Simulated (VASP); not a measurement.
# Ce (P6_3/mmc) in VASP: single point with PBE+U

Aim: the single point of Ce with PBE+U.

All numbers are computed with VASP 6.6.1; they aren't measurements. Logs are shortened: lines on timing, memory, paths and dates and some standing lists are left out, and cuts for length are marked.

## 1. The cell of the first run

The structure is hexagonal, space group P6_3/mmc (No. 194). The conventional cell has a = 3.650 Å, b = 3.650 Å, c = 5.722 Å, α = 90.00°, β = 90.00°, γ = 120.00°. Within 4.7 Å of Ce (site symmetry -6m2) lie 12 Ce at 3.55 to 3.65 Å.

This isn't the form of Ce at room conditions, which is fcc.

## 2. Single point, PBE+U, collinear spin, antiferromagnetic start

File INCAR:

```
SYSTEM = Ce
PREC = Accurate ; ENCUT = 520
EDIFF = 1E-7 ; ISMEAR = -1
SIGMA = 0.15 ; LREAL = .False.
LASPH = .True. ; NELM = 150
ALGO = Normal ; ISIF = 2
LWAVE = .False. ; LCHARG = .True.
ISPIN = 2 ; MAGMOM = 1.19 -1.19
LORBIT = 11 ; LMAXMIX = 6
LDAU = .True. ; LDAUTYPE = 2
LDAUL = 3 ; LDAUU = 6
LDAUJ = 0 ; LDAUPRINT = 1
GGA = PE ; LELF = .True.
LVHAR = .True. ; NBANDS = 23
```

File KPOINTS:

```
regular mesh
0
Gamma
  12 12 6
  0 0 0
```

File POSCAR:

```
Ce
1.0
    3.6500000000      0.0000000000      0.0000000000
   -1.8250000000      3.1609927200      0.0000000000
    0.0000000000      0.0000000000      5.7216000000
Ce
2
Direct
    0.3333333333      0.6666666667      0.2500000000
    0.6666666667      0.3333333333      0.7500000000
```

Potentials or basis: VASP PAW PBE potentials, release 64 (Ce).

Command:

```console
$ cat potpaw_PBE.64/Ce/POTCAR > POTCAR
$ mpirun -np 1 vasp_std > vasp.out
```

OUTCAR:

```text
SYSTEM = Ce
   PREC = Accurate
   ENCUT = 520
   EDIFF = 1E-7
   ISMEAR = -1
   LREAL = .False.
   LASPH = .True.
   NELM = 150
   ISIF = 2
   ISPIN = 2
   LORBIT = 11
   GGA = PE

 ion  position               nearest neighbor table
   1  0.333  0.667  0.250-
   2  0.667  0.333  0.750-

  LATTYP: Found a hexagonal cell.
 ALAT       =     3.6500000000
 C/A-ratio  =     1.5675616438

  Lattice vectors:

 A1 = (   3.6500000000,   0.0000000000,   0.0000000000)
 A2 = (  -1.8250000000,   3.1609927200,   0.0000000000)
 A3 = (   0.0000000000,   0.0000000000,   5.7216000000)

Analysis of symmetry for initial positions (statically):
=====================================================================
 Subroutine PRICEL returns:
 Original cell was already a primitive cell.

 Routine SETGRP: Setting up the symmetry group for a
 hexagonal supercell.

 Subroutine GETGRP returns: Found 24 space group operations
 (whereof 12 operations were pure point group operations)
 out of a pool of 24 trial point group operations.

The static configuration has the point symmetry D_3d.
 The point group associated with its full space group is D_6h.

Analysis of symmetry for dynamics (positions and initial velocities):
=====================================================================
 Subroutine PRICEL returns:
 Original cell was already a primitive cell.

 Routine SETGRP: Setting up the symmetry group for a
 hexagonal supercell.

 Subroutine GETGRP returns: Found 24 space group operations
 (whereof 12 operations were pure point group operations)
[... 236 lines left out ...]
  o =  0.0193  v =  0.0000 -0.0453  0.0000  0.0000 -0.0000  0.9990  0.0000  0.0000  0.0000  0.0000  0.0000  0.0000  0.0000  0.0000      0.0000  0.0000  0.0000  0.0000  0.0000  0.0000  0.0000  0.0000  0.0000  0.0000  0.0000  0.0000  0.0000  0.0000
  o =  0.0326  v =  0.0000  0.0000  0.0000  0.0000  0.0000  0.0000  0.0000  1.0000 -0.0000 -0.0000 -0.0000  0.0000 -0.0000 -0.0000      0.0000  0.0000  0.0000  0.0000  0.0000  0.0000  0.0000  0.0000  0.0000  0.0000  0.0000  0.0000  0.0000  0.0000
  o =  0.0815  v =  0.0000  0.0000  0.0000  0.0000  0.0000  0.0000  0.0000 -0.0000 -0.0000  0.0000 -1.0000  0.0000 -0.0000 -0.0000      0.0000  0.0000  0.0000  0.0000  0.0000  0.0000  0.0000  0.0000  0.0000  0.0000  0.0000  0.0000  0.0000  0.0000
  o =  0.1005  v =  0.0000  0.0000  0.0000 -1.0000  0.0000  0.0000  0.0000  0.0000  0.0000  0.0000  0.0000  0.0000  0.0000  0.0000      0.0000  0.0000  0.0000  0.0000  0.0000  0.0000  0.0000  0.0000  0.0000  0.0000  0.0000  0.0000  0.0000  0.0000
  o =  0.1058  v =  1.0000 -0.0000 -0.0000  0.0000  0.0000 -0.0000 -0.0000  0.0000  0.0000  0.0000  0.0000  0.0000  0.0000  0.0000      0.0000  0.0000  0.0000  0.0000  0.0000  0.0000  0.0000  0.0000  0.0000  0.0000  0.0000  0.0000  0.0000  0.0000
  o =  0.1128  v =  0.0000  0.0000  0.0000  0.0000  0.0000  0.0000  0.0000  0.0000  0.9999  0.0000  0.0000  0.0000 -0.0165 -0.0000      0.0000  0.0000  0.0000  0.0000  0.0000  0.0000  0.0000  0.0000  0.0000  0.0000  0.0000  0.0000  0.0000  0.0000
  o =  0.1128  v =  0.0000  0.0000  0.0000  0.0000  0.0000  0.0000  0.0000  0.0000  0.0165  0.0000 -0.0000  0.0000  0.9999 -0.0000      0.0000  0.0000  0.0000  0.0000  0.0000  0.0000  0.0000  0.0000  0.0000  0.0000  0.0000  0.0000  0.0000  0.0000

 number of electron      24.0000000 magnetization       0.0000000

 Free energy of the ion-electron system (eV)
  ---------------------------------------------------
  ext. energy  EPLUGINS =         0.00000000
  ---------------------------------------------------
  free energy    TOTEN  =        -7.37470695 eV

  energy without entropy =       -6.87595596  energy(sigma->0) =       -7.12533146

 E-fermi :   7.3919     XC(G=0): -10.3129

 val. band max:        7.3856720627   @ k =   0.0000   0.0000   0.5000
 cond. band min:       7.3943501052   @ k =   0.1667   0.0000   0.1667
 fundamental gap:      0.0086780425
 Fermi energy:         7.3919059291

 spin component 1

 k-point     1 :       0.0000    0.0000    0.0000
  band No.  band energies     occupation
      1     -28.5429      1.00000
      2     -28.2935      1.00000
      3     -11.7426      1.00000
      4     -10.5082      1.00000
      5     -10.5082      1.00000
      6     -10.2782      1.00000
[... 1241 lines left out ...]
     22       8.4745      0.00073
     23       8.5180      0.00055

 [... further k-points ...]

------------------------ aborting loop because EDIFF is reached ----------------------------------------

  FORCE on cell =-STRESS in cart. coord.  units (eV):
  Direction    XX          YY          ZZ          XY          YZ          ZX
  --------------------------------------------------------------------------------------
  -------------------------------------------------------------------------------------
  Total       -1.7338880     -1.7338880     -0.5248405      0.0000000      0.0000000      0.0000000
  in kB      -42.0821359    -42.0821358    -12.7380818      0.0000000      0.0000000      0.0000000
  external PRESSURE =     -32.3007845 kB  Pullay stress =       0.0000000 kB

 VOLUME and BASIS-vectors are now :
 -----------------------------------------------------------------------------
  energy-cutoff  :      520.00
  volume of cell :       66.01
      direct lattice vectors                 reciprocal lattice vectors
     3.650000000  0.000000000  0.000000000     0.273972603  0.158178156  0.000000000
    -1.825000000  3.160992720  0.000000000     0.000000000  0.316356312  0.000000000
     0.000000000  0.000000000  5.721600000     0.000000000  0.000000000  0.174776286

 POSITION                                       TOTAL-FORCE (eV/Angst)
 -----------------------------------------------------------------------------------
     -0.00000      2.10733      1.43040         0.000000      0.000000      0.000000
      1.82500      1.05366      4.29120        -0.000000      0.000000      0.000000
 -----------------------------------------------------------------------------------
    total drift:                               -0.000000      0.000000     -0.000000

  FREE ENERGIE OF THE ION-ELECTRON SYSTEM (eV)
  ---------------------------------------------------
  free  energy   TOTEN  =        -7.3747069547 eV

  energy  without entropy=       -6.8759559567  energy(sigma->0) =       -7.12533146

 total charge

# of ion       s       p       d       f       tot
--------------------------------------------------
    1        2.076   5.637   1.200   0.625   9.538
    2        2.076   5.637   1.200   0.625   9.538
--------------------------------------------------
tot          4.152  11.274   2.400   1.249  19.076

 magnetization (x)

# of ion       s       p       d       f       tot
--------------------------------------------------
    1        0.000  -0.001   0.000   0.095   0.095
    2       -0.000   0.001  -0.000  -0.095  -0.095
--------------------------------------------------
tot          0.000   0.000   0.000   0.000   0.000
```

OSZICAR:

```text
N       E                     dE             d eps       ncg     rms          rms(c)
DAV:   1     0.276749681015E+03    0.27675E+03   -0.93809E+03  7040   0.121E+03
DAV:   2     0.329724184691E+02   -0.24378E+03   -0.23328E+03  8840   0.258E+02
DAV:   3    -0.855975940387E+01   -0.41532E+02   -0.39708E+02  9448   0.109E+02
[... 13 lines left out ...]
DAV:  91    -0.737470511594E+01   -0.28648E-05   -0.11180E-05 13221   0.113E-02    0.119E-02
DAV:  92    -0.737470656895E+01   -0.14530E-05   -0.14315E-05 11977   0.140E-02    0.632E-03
DAV:  93    -0.737470743204E+01   -0.86309E-06   -0.10946E-05 12850   0.152E-02    0.395E-03
DAV:  94    -0.737470694664E+01    0.48540E-06   -0.17953E-06 11884   0.497E-03    0.419E-03
DAV:  95    -0.737470695474E+01   -0.81068E-08   -0.50655E-07  9566   0.341E-03
   1 F= -.73747070E+01 E0= -.71253315E+01  d E =-.498751E+00  mag=     0.0000
```

Wall time 24 min (1 thread of AMD EPYC 7R13 (Zen 3), shared host); peak memory 0.32 GiB.

Results:

| Quantity | Value |
| --- | --- |
| Free energy | -7.3747 eV |
| Pressure | -3.2 GPa |
| Band gap on the k mesh | zero (filled and empty bands overlap) |
| Net moment | 0.00 μB per cell |
| Site moments | Ce +0.10, -0.10 μB |
| Valence electrons inside the program's atomic spheres | Ce 9.54 |

Levels at points of the mesh, in eV from the Fermi level:
Spin up:
| k point | band 9 | band 10 | band 11 | band 12 | band 13 | band 14 | band 15 | band 16 |
| --- | --- | --- | --- | --- | --- | --- | --- | --- |
| (0.00, 0.00, 0.00) | -3.52 | -2.16 | 0.15 | 0.32 | 0.33 | 0.33 | 0.62 | 0.67 |
| (0.50, 0.00, 0.00) | -2.03 | -1.46 | -1.45 | 0.24 | 0.51 | 0.55 | 0.63 | 0.72 |
| (0.00, 0.00, 0.50) | -2.11 | -2.10 | -0.01 | 0.04 | 0.33 | 0.36 | 0.36 | 0.74 |
| (0.50, 0.00, 0.50) | -2.02 | -2.00 | -0.75 | -0.68 | 0.37 | 0.54 | 0.59 | 0.73 |
Spin down:
| k point | band 9 | band 10 | band 11 | band 12 | band 13 | band 14 | band 15 | band 16 |
| --- | --- | --- | --- | --- | --- | --- | --- | --- |
| (0.00, 0.00, 0.00) | -3.52 | -2.16 | 0.15 | 0.32 | 0.33 | 0.33 | 0.62 | 0.67 |
| (0.50, 0.00, 0.00) | -2.03 | -1.46 | -1.45 | 0.24 | 0.51 | 0.55 | 0.63 | 0.72 |
| (0.00, 0.00, 0.50) | -2.11 | -2.10 | -0.01 | 0.04 | 0.33 | 0.36 | 0.36 | 0.74 |
| (0.50, 0.00, 0.50) | -2.02 | -2.00 | -0.75 | -0.68 | 0.37 | 0.54 | 0.59 | 0.73 |

Eigenvalues of the final occupation matrices:
| site | spin | trace | eigenvalues |
| --- | --- | --- | --- |
| site 1 f | 1 | 0.36 | 0.01 0.01 0.01 0.03 0.08 0.11 0.11 |
| site 1 f | 2 | 0.27 | 0.00 0.01 0.01 0.02 0.02 0.10 0.11 |
| site 2 f | 1 | 0.27 | 0.00 0.01 0.01 0.02 0.02 0.10 0.11 |
| site 2 f | 2 | 0.36 | 0.01 0.01 0.01 0.03 0.08 0.11 0.11 |

Caveat: the magnetic or orbital state may not be the lowest; the cell stands under tension; spin-orbit coupling is left out, which moves the levels of the heavy elements.
